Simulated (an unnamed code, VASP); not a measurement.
## CO2 in two plane-wave programs

Aim: how closely do two programs agree when they are given the same cell, functional and k mesh? The cell is taken from a series of runs on this material, whose earlier steps may have relaxed, scaled, displaced or heated it; both programs get it as it stands.

Calculated with the unnamed code; plane waves, with VASP 6.6.1 beside it; RPBE.

### Step 1. The structure

Symmetry: I-42d, No. 122, tetragonal system. Conventional cell: a = 3.987 Å, b = 3.987 Å, c = 6.011 Å, α = 90.00°, β = 90.00°, γ = 90.00°. C has 4 O at 1.41 Å nearest. Nearest to O lie 2 C at 1.41 Å. Farther neighbours and most contacts between anions are not listed.

### Step 2. The unnamed code: zone-centre phonons, RPBE

The unnamed code runs on its default PAW (the set named soft_2) files.

Second derivatives magnify differences that forces hide, and they need a tight electronic threshold.

The input, input.yaml:

```yaml
crystal:
  lattice:
    - [-1.9932507626, 1.9932507626, 3.0056462985]
    - [1.9932507626, -1.9932507626, 3.0056462985]
    - [1.9932507626, 1.9932507626, -3.0056462985]
  atoms:
    - { symbol: C, position: [0.75, 0.25, 0.5] }
    - { symbol: C, position: [0.0, 0.0, 0.0] }
    - { symbol: O, position: [0.7112561045, 0.125, 0.0862561045] }
    - { symbol: O, position: [0.0387438955, 0.625, 0.9137438955] }
    - { symbol: O, position: [0.375, 0.2887438955, 0.4137438955] }
    - { symbol: O, position: [0.875, 0.9612561045, 0.5862561045] }
kpoints:
  mp_grid: { grid: [8, 8, 8] }
hamiltonian:
  xc: rpbe
scf:
  occupations: { method: fixed }
output:
  eigenvalues: true
phonons:
  method: dfpt
```

The run is started by

```bash
dft run input.yaml --threads 8 --pin off --max-ram 14336MiB --backend cpu --events-out ev --progress --plain --runs-dir out
```

Numbers of over 12 decimals in the logs are rounded to 6 here.

Log:

```text
Engine: dft, x86_64-unknown-linux-gnu
Pseudopotentials: kind: paw
Pseudopotential: C, paw, valence charge 4, recommended cutoff 420 eV (normal), C.paw
Pseudopotential: O, paw, valence charge 6, recommended cutoff 420 eV (normal), O.paw
Functional definition: RPBE
  parameter kappa = 0.804
  parameter beta = 0.066725
  exchange = rpbe_x(kappa = kappa, mu = beta*pi^2/3)
  correlation = pbe_c(beta = beta)
Crystal: 6 atoms, lattice volume = 47.766 Å³
Basis set: ecut = 420 eV, 919 PW (Γ), exchange–correlation on 64×64×64 points (8 copies of the dense FFT grid, shifted against one another)
Bands: 22, of which v1, the nominal top of the filled ones, is band 16 counted from 1 (15 counted from 0)
Symmetry: 8 space group operations
k-points: 260 of 512 (irreducible under 1 space group operation, time reversal used)
Non-local potential: C, projectors of the file, l = 0: 2, l = 1: 2, l = 2: 1
Non-local potential: O, projectors of the file, l = 0: 2, l = 1: 2, l = 2: 1
PAW form: soft (Blöchl's): semilocal exchange-correlation on the pseudo side does not see the compensation charge
PAW frozen core: C, regenerated for the run's functional, and the local potential with it (the file was generated under x = pbe(κ = 0.804, μ = 0.219515), c = pbe(β = 0.066725))
PAW frozen core: O, regenerated for the run's functional, and the local potential with it (the file was generated under x = pbe(κ = 0.804, μ = 0.219515), c = pbe(β = 0.066725))
PAW one-centre angular grid: C, 110 points (default); XC on 64 Gauss nodes
PAW one-centre angular grid: O, 110 points (default); XC on 64 Gauss nodes
Initial density: superposition of atomic densities (neutral atoms: chi_scale 0, normalization atom), corrected by the library's trained network
Initial wavefunctions: pseudopotential atomic-orbital guess
Functional: x = rpbe, c = pbe(β = 0.066725)
SCF iter   1: F=—  HF=-2776.348727 eV  |F-HF|=—  |Δ(HF+E_count)|=         —  Δρ=8.73e-3  dr2=2.21e-2  ethr=1.77e-3  ⟨swp⟩=5.1  Hψ=22076  notcnv=0  defer=1025
preconditioner: auto → none  [insulator: Δε(μ)=7.841 eV  Ē_g=18.841 eV  n_scr=14 (ndim 8)  ℏωp=30.4 eV  f_vac=0.045  ε∞_Penn≈3.6]
SCF iter   2: F=—  HF=-2776.348601 eV  |F-HF|=—  |Δ(HF+E_count)|=   1.26e-4  Δρ=4.44e-3  dr2=3.39e-3  ethr=6.89e-5  ⟨swp⟩=2.0  Hψ=11117  notcnv=0  defer=1038
SCF iter   3: F=—  HF=-2776.348805 eV  |F-HF|=—  |Δ(HF+E_count)|=   2.03e-4  Δρ=1.97e-3  dr2=5.69e-4  ethr=1.06e-5  ⟨swp⟩=2.0  Hψ=8842  notcnv=0  defer=1038
SCF iter   4: F=—  HF=-2776.349365 eV  |F-HF|=—  |Δ(HF+E_count)|=   5.60e-4  Δρ=4.38e-4  dr2=2.98e-5  ethr=1.78e-6  ⟨swp⟩=2.0  Hψ=7804  notcnv=0  defer=1036
SCF iter   5: F=—  HF=-2776.349400 eV  |F-HF|=—  |Δ(HF+E_count)|=   3.54e-5  Δρ=5.55e-5  dr2=7.26e-7  ethr=9.30e-8  ⟨swp⟩=2.8  Hψ=10487  notcnv=0  defer=520
SCF iter   6: F=—  HF=-2776.349402 eV  |F-HF|=—  |Δ(HF+E_count)|=   1.63e-6  Δρ=8.61e-6  dr2=2.58e-8  ethr=2.27e-9  ⟨swp⟩=2.0  Hψ=9360  notcnv=0  defer=520
SCF iter   7: F=—  HF=-2776.349402 eV  |F-HF|=—  |Δ(HF+E_count)|=  7.34e-10  Δρ=1.70e-6  dr2=7.23e-10  ethr=8.08e-11  ⟨swp⟩=2.4  Hψ=9169  notcnv=0  defer=520
SCF iter   8: F=-2776.349402 eV  HF=-2776.349402 eV  |F-HF|=1.82e-12  |Δ(HF+E_count)|=  6.73e-11  Δρ=3.54e-7  dr2=3.11e-11  ethr=1.00e-12  ⟨swp⟩=12.9  Hψ=36036  notcnv=0
SCF 1 converged in 8 iterations: F = -2776.349402 eV  dr2 = 3.11e-11
  greatest PAW one-centre occupation: 0.868 electrons in one spin orbital (limit 2), on the O atom at site 5 (counted from 0), in its partial waves of l = 0
DFPT response loops at Γ: preconditioner auto → none (the input reference at scf.mixing.eps_inf says where Resta's filter doesn't serve); β = 0.50; Broyden in place of MSR1
SCF converged after 8 iterations
Free energy (F): -2776.349402 eV
Harris-Foulkes:  -2776.349402 eV  (|F-HF|=1.82e-12)
Internal energy: -2776.349402 eV  (E = F + TS)
E sigma→0 (E₀):  -2776.349402 eV
Fermi energy:    4.898153 eV
--- Per-component energies (eV) ---
  E_band       = -116.268742
  E_kinetic    = 881.895970
  E_local      = -1784.674472  (includes V_loc(G=0)·N_el)
  E_nonlocal   = 239.235600
  E_hartree    = 596.564709
  E_xc         = -389.384269
  E_vxc        = -492.163370  (∫ρ·V_xc dr)
  E_paw        = -839.019236  (= ΣΔE_a)
  E_vpaw       = -153.701748  (= ΣTr[D̂ρ^β])
  E_aug_tail   = 0.009886  (compensation charges beyond the density's cutoff)
  E_ewald      = -1480.864355
  E_core_change = -0.113234  (= ΣΔE_core)
  E_smearing   = -0.000000  (= −TS)
  E_closure    = 0.000000  (closes the sum)
  Σ components = -2776.349402   (vs F -2776.349402, Δ=0.00e0)
--- Band table (eV; the first three rows and the last of 260) ---
  k-point 0: bands = [... 12 lower, 3.7478, 4.0435, 4.0435, 4.4802, 12.6659, 13.8398, 14.0767, 14.0767, ... 2 higher]
  k-point 1: bands = [... 12 lower, 3.8632, 3.8799, 3.9570, 4.3563, 12.7543, 13.9547, 14.2555, 14.2774, ... 2 higher]
  k-point 2: bands = [... 12 lower, 3.7550, 3.7650, 4.1797, 4.3336, 12.9305, 13.8823, 14.6772, 14.8335, ... 2 higher]
  k-point 259: bands = [... 12 lower, 2.0945, 2.0945, 4.8982, 4.8982, 13.8287, 13.8287, 15.3549, 15.3549, ... 2 higher]
--- Phonons (Γ-DFPT): 5 representative perturbations + reference, on 260 of 512 k-points (Σ response iterations 18) ---
  k mesh reduced under 1 symmetry operation, with k and −k counted as one. Each operation leaves every solved perturbation unchanged. A smaller set is not used because it would not reduce the number of displacements times k-points to solve
  ASR residual: 1.564e-4 → 0.000e0 eV/Å²; symmetrization residual: 1.919e-6 eV/Å²
  ASR residual per site (eV/Å²): 1.56e-4 1.56e-4 1.45e-4 1.45e-4 1.45e-4 1.45e-4
  Γ frequencies (cm⁻¹): 0.00 0.00 0.00 334.59 334.59 520.32 618.16 658.55 767.84 786.47 786.47 828.80 842.12 842.12 1020.01 1020.01 1033.86 1057.17
  non-analytic LO–TO correction: not included (Born effective charges unavailable; polar crystals: no LO–TO splitting at Γ)
```

It took 16 s on 8 threads of Intel Xeon Platinum 8488C (Sapphire Rapids), shared host; peak memory 1.1 GiB.

### Step 3. VASP: zone-centre phonons, RPBE

The same cell, functional and mesh now go to VASP, with its own data sets.

Lines of VASP's logs that name or quote its potential files are left out.

The input, INCAR:

```
SYSTEM = CO2
PREC = Accurate
ENCUT = 600
EDIFF = 1E-08
NELM = 120
ISMEAR = 0
SIGMA = 0.01
LREAL = .FALSE.
ALGO = Normal
GGA = RP
NBANDS = 22
LORBIT = 11
LWAVE = .FALSE.
LCHARG = .FALSE.
ISIF = 2
IBRION = 8
LASPH = .TRUE.
GGA_COMPAT = .FALSE.
EFERMI = MIDGAP
KPAR = 2
```

The input, POSCAR:

```
CO2
1.0
   -1.9932507626      1.9932507626      3.0056462985
    1.9932507626     -1.9932507626      3.0056462985
    1.9932507626      1.9932507626     -3.0056462985
C O
2 4
Direct
    0.7500000000      0.2500000000      0.5000000000
    0.0000000000      0.0000000000      0.0000000000
    0.7112561045      0.1250000000      0.0862561045
    0.0387438955      0.6250000000      0.9137438955
    0.3750000000      0.2887438955      0.4137438955
    0.8750000000      0.9612561045      0.5862561045
```

The input, KPOINTS:

```
Automatic mesh
0
Gamma
8 8 8
0 0 0
```

The projector-augmented-wave data sets are C and O (PBE family, release 64).

The run is started by

```bash
mpirun -np 2 vasp_std
```

Log:

```text
[banner, memory and clock lines left out]
running    2 mpi-ranks, on    1 nodes
 distrk:  each k-point on    1 cores,    2 groups
 distr:  one band on    1 cores,    1 groups

 POSCAR found type information on POSCAR C O
 POSCAR found :  2 types and       6 ions
|                                                                             |
|               ----> ADVICE to this user running VASP <----                  |
|                                                                             |
|     You enforced a specific xc type in the INCAR file but a different       |
|     [... a line on the potential file left out ...]
|     I HOPE YOU KNOW WHAT YOU ARE DOING!                                     |
|                                                                             |

 LDA part: xc-table for (Slater+PW92), standard interpolation
 POSCAR, INCAR and KPOINTS ok, starting setup
 FFT: planning ... GRIDC
 FFT: planning ... GRID_SOFT
 FFT: planning ... GRID
 WAVECAR not read
 entering main loop
       N       E                     dE             d eps       ncg     rms          rms(c)
DAV:   1     0.189346258618E+03    0.18935E+03   -0.20495E+04  2596   0.162E+03
DAV:   2    -0.353046926804E+02   -0.22465E+03   -0.21769E+03  3508   0.339E+02
DAV:   3    -0.438117519431E+02   -0.85071E+01   -0.84667E+01  3298   0.676E+01
DAV:   4    -0.438933520504E+02   -0.81600E-01   -0.81509E-01  3202   0.742E+00
DAV:   5    -0.438946695544E+02   -0.13175E-02   -0.13172E-02  3286   0.914E-01    0.131E+01
DAV:   6    -0.409618422146E+02    0.29328E+01   -0.87872E+00  3184   0.232E+01    0.535E+00
DAV:   7    -0.409771884555E+02   -0.15346E-01   -0.70055E-01  3154   0.635E+00    0.297E+00
DAV:   8    -0.409892902526E+02   -0.12102E-01   -0.82336E-02  2992   0.273E+00    0.510E-01
DAV:   9    -0.409883348167E+02    0.95544E-03   -0.17850E-02  3286   0.109E+00    0.193E-01
DAV:  10    -0.409888745058E+02   -0.53969E-03   -0.22926E-03  3160   0.394E-01    0.722E-02
DAV:  11    -0.409888741824E+02    0.32343E-06   -0.32742E-04  3244   0.143E-01    0.196E-02
DAV:  12    -0.409888964986E+02   -0.22316E-04   -0.40488E-05  3088   0.536E-02    0.586E-03
DAV:  13    -0.409888970823E+02   -0.58364E-06   -0.36961E-06  3262   0.149E-02    0.352E-03
DAV:  14    -0.409888973762E+02   -0.29393E-06   -0.40856E-07  3244   0.567E-03    0.129E-03
DAV:  15    -0.409888974651E+02   -0.88903E-07   -0.45977E-08  3232   0.160E-03    0.617E-04
DAV:  16    -0.409888975400E+02   -0.74898E-07   -0.14998E-08  2090   0.977E-04    0.515E-05
DAV:  17    -0.409888975396E+02    0.38517E-09   -0.36282E-09  1694   0.457E-04
   1 F= -.40988898E+02 E0= -.40988898E+02  d E =0.000000E+00
 Linear response reoptimize wavefunctions to high precision
DAV:   1    -0.409888975254E+02    0.14240E-07   -0.37626E-10  1826   0.171E-04
DAV:   2    -0.409888975254E+02   -0.12278E-10   -0.47583E-11  1586   0.513E-05
 Linear response DOF=           5
 Linear response progress:
  Degree of freedom:   1/  5
       N       E                     dE             d eps       ncg     rms          rms(c)
RMM:   1    -0.123870927335E+00   -0.12387E+00    0.18972E-01 32615   0.287E+00
RMM:   2    -0.107631114234E+00    0.16240E-01   -0.87243E-03 19815   0.751E-01    0.187E-01
RMM:   3    -0.106995791953E+00    0.63532E-03   -0.69127E-04 20437   0.155E-01    0.117E-01
RMM:   4    -0.106714818366E+00    0.28097E-03   -0.97790E-05 19784   0.905E-02    0.482E-02
RMM:   5    -0.106677638693E+00    0.37180E-04   -0.45497E-05 19475   0.619E-02    0.788E-03
RMM:   6    -0.106662638277E+00    0.15000E-04   -0.23076E-06 20323   0.136E-02    0.185E-03
RMM:   7    -0.106663143313E+00   -0.50504E-06    0.61764E-07 20765   0.356E-03    0.836E-04
RMM:   8    -0.106662459054E+00    0.68426E-06    0.20132E-07 19889   0.144E-03    0.205E-04
RMM:   9    -0.106662609973E+00   -0.15092E-06    0.11894E-07 20884   0.446E-04    0.704E-05
RMM:  10    -0.106662645414E+00   -0.35441E-07    0.32816E-08 20376   0.202E-04    0.261E-05
RMM:  11    -0.106662679822E+00   -0.34408E-07    0.73539E-09 21023   0.546E-05    0.602E-06
RMM:  12    -0.106662685115E+00   -0.52936E-08   -0.13183E-08 20421   0.319E-05    0.218E-06
 first order change of Fermi-energy   0.17989E-05
 force on displaced ion       1 direction 1 : -32.207  -0.004   0.000
 Linear response progress:
  Degree of freedom:   2/  5
       N       E                     dE             d eps       ncg     rms          rms(c)
RMM:   1    -0.116554790946E+00   -0.11655E+00    0.20324E-01 18451   0.276E+00
RMM:   2    -0.106875396189E+00    0.96794E-02   -0.73712E-03 11274   0.685E-01    0.187E-01
RMM:   3    -0.106055506658E+00    0.81989E-03   -0.91370E-04 11637   0.173E-01    0.113E-01
RMM:   4    -0.105694163264E+00    0.36134E-03   -0.14378E-04 11499   0.914E-02    0.472E-02
RMM:   5    -0.105604752477E+00    0.89411E-04   -0.55764E-05 11174   0.595E-02    0.914E-03
RMM:   6    -0.105593095947E+00    0.11657E-04   -0.33670E-06 11667   0.145E-02    0.161E-03
RMM:   7    -0.105590895341E+00    0.22006E-05   -0.49098E-07 12008   0.325E-03    0.844E-04
RMM:   8    -0.105589637524E+00    0.12578E-05    0.30620E-07 11467   0.154E-03    0.163E-04
RMM:   9    -0.105589781166E+00   -0.14364E-06    0.18358E-07 12146   0.471E-04    0.105E-04
RMM:  10    -0.105589809978E+00   -0.28812E-07   -0.19433E-08 11807   0.213E-04    0.114E-05
RMM:  11    -0.105589822278E+00   -0.12300E-07   -0.24336E-08 12188   0.440E-05    0.358E-06
RMM:  12    -0.105589824400E+00   -0.21221E-08   -0.36419E-08 12119   0.200E-05    0.124E-06
 first order change of Fermi-energy  -0.90267E+00
 force on displaced ion       1 direction 3 :  -0.000   0.000 -33.590
 Linear response progress:
  Degree of freedom:   3/  5
       N       E                     dE             d eps       ncg     rms          rms(c)
RMM:   1    -0.378558392410E+00   -0.37856E+00    0.36420E-01 24361   0.410E+00
RMM:   2    -0.363089459735E+00    0.15469E-01   -0.12902E-02 18998   0.792E-01    0.318E-01
RMM:   3    -0.364315772220E+00   -0.12263E-02   -0.16167E-03 19660   0.243E-01    0.172E-01
RMM:   4    -0.366063003400E+00   -0.17472E-02   -0.58567E-04 19118   0.150E-01    0.550E-02
RMM:   5    -0.366535779886E+00   -0.47278E-03   -0.46959E-05 20813   0.449E-02    0.155E-02
RMM:   6    -0.366553192373E+00   -0.17412E-04   -0.18679E-06 21070   0.981E-03    0.434E-03
RMM:   7    -0.366544470298E+00    0.87221E-05   -0.95019E-08 21197   0.403E-03    0.598E-04
RMM:   8    -0.366544440033E+00    0.30265E-07   -0.24362E-08 21437   0.924E-04    0.144E-04
RMM:   9    -0.366545499128E+00   -0.10591E-05   -0.15879E-09 21454   0.261E-04    0.503E-05
RMM:  10    -0.366546167722E+00   -0.66859E-06   -0.98987E-10 21063   0.129E-04    0.982E-06
RMM:  11    -0.366546153019E+00    0.14703E-07    0.44213E-09 21402   0.430E-05    0.402E-06
RMM:  12    -0.366546193682E+00   -0.40663E-07    0.12558E-08 21173   0.283E-05    0.650E-07
RMM:  13    -0.366546189964E+00    0.37187E-08    0.71682E-09 18265   0.219E-05    0.284E-07
 first order change of Fermi-energy  -0.23022E-04
 force on displaced ion       3 direction 1 : -28.998  -0.000  13.524
 Linear response progress:
  Degree of freedom:   4/  5
       N       E                     dE             d eps       ncg     rms          rms(c)
RMM:   1    -0.383687964447E+00   -0.38369E+00    0.20103E-01 14823   0.393E+00
RMM:   2    -0.362320370747E+00    0.21368E-01   -0.11746E-02 11316   0.733E-01    0.344E-01
RMM:   3    -0.362558692945E+00   -0.23832E-03   -0.47015E-03 11296   0.410E-01    0.141E-01
RMM:   4    -0.363326381077E+00   -0.76769E-03   -0.18038E-04 11202   0.874E-02    0.768E-02
RMM:   5    -0.364220184687E+00   -0.89380E-03   -0.97859E-05 10314   0.676E-02    0.134E-02
RMM:   6    -0.364239744203E+00   -0.19560E-04   -0.16874E-05 11731   0.142E-02    0.441E-03
RMM:   7    -0.364220004563E+00    0.19740E-04   -0.25573E-06 11498   0.555E-03    0.898E-04
RMM:   8    -0.364225397116E+00   -0.53926E-05    0.15066E-06 12063   0.152E-03    0.391E-04
RMM:   9    -0.364224722200E+00    0.67492E-06   -0.30280E-07 11811   0.556E-04    0.121E-04
RMM:  10    -0.364224671455E+00    0.50745E-07   -0.19417E-07 12059   0.286E-04    0.407E-05
RMM:  11    -0.364224923177E+00   -0.25172E-06    0.41162E-08 11675   0.106E-04    0.121E-05
RMM:  12    -0.364225080660E+00   -0.15748E-06    0.12709E-08 12225   0.436E-05    0.453E-06
RMM:  13    -0.364225081903E+00   -0.12428E-08    0.21262E-08 11758   0.304E-05    0.737E-07
 first order change of Fermi-energy   0.64033E+00
 force on displaced ion       3 direction 2 :  -0.000 -26.365  -0.000
 Linear response progress:
  Degree of freedom:   5/  5
       N       E                     dE             d eps       ncg     rms          rms(c)
RMM:   1    -0.379255019607E+00   -0.37926E+00    0.26523E-01 24357   0.396E+00
RMM:   2    -0.366928499725E+00    0.12327E-01   -0.12106E-02 19199   0.728E-01    0.277E-01
RMM:   3    -0.368455808853E+00   -0.15273E-02   -0.11851E-03 19552   0.213E-01    0.152E-01
RMM:   4    -0.370428605857E+00   -0.19728E-02   -0.50020E-04 18629   0.142E-01    0.442E-02
RMM:   5    -0.370885264912E+00   -0.45666E-03   -0.34599E-05 20545   0.390E-02    0.121E-02
RMM:   6    -0.370894741920E+00   -0.94770E-05   -0.19090E-06 20451   0.106E-02    0.172E-03
RMM:   7    -0.370897861403E+00   -0.31195E-05   -0.29309E-08 20901   0.205E-03    0.559E-04
RMM:   8    -0.370898901778E+00   -0.10404E-05    0.58233E-09 21139   0.795E-04    0.175E-04
RMM:   9    -0.370898584812E+00    0.31697E-06    0.91339E-09 21133   0.305E-04    0.526E-05
RMM:  10    -0.370899090221E+00   -0.50541E-06   -0.26465E-09 20195   0.145E-04    0.113E-05
RMM:  11    -0.370899195926E+00   -0.10571E-06   -0.92330E-11 21256   0.464E-05    0.567E-06
RMM:  12    -0.370899164392E+00    0.31534E-07    0.63746E-09 20812   0.304E-05    0.140E-06
RMM:  13    -0.370899174485E+00   -0.10092E-07    0.17259E-08 19496   0.216E-05    0.358E-07
RMM:  14    -0.370899172402E+00    0.20828E-08    0.25425E-09 15945   0.197E-05    0.150E-07
 first order change of Fermi-energy   0.17398E-04
 force on displaced ion       3 direction 3 :  13.522   0.002 -21.337
 Linear response finished
```

[end of part 1 of 2]

[Lines on the potential files, build, host, timing and source positions are cut from VASP's logs without a mark.]

[Logs are printed without paths, hosts, clocks, repeated set-up lines and the standing remarks that a program may print on its own settings, such as how far it seeks lower states.]

[Hosts, paths, dates, database ids (printed as entryN), source tags and the programs' standing remarks are cut or masked in the printed files.]

[VASP runs that did not converge can be left out without a line of their own.]
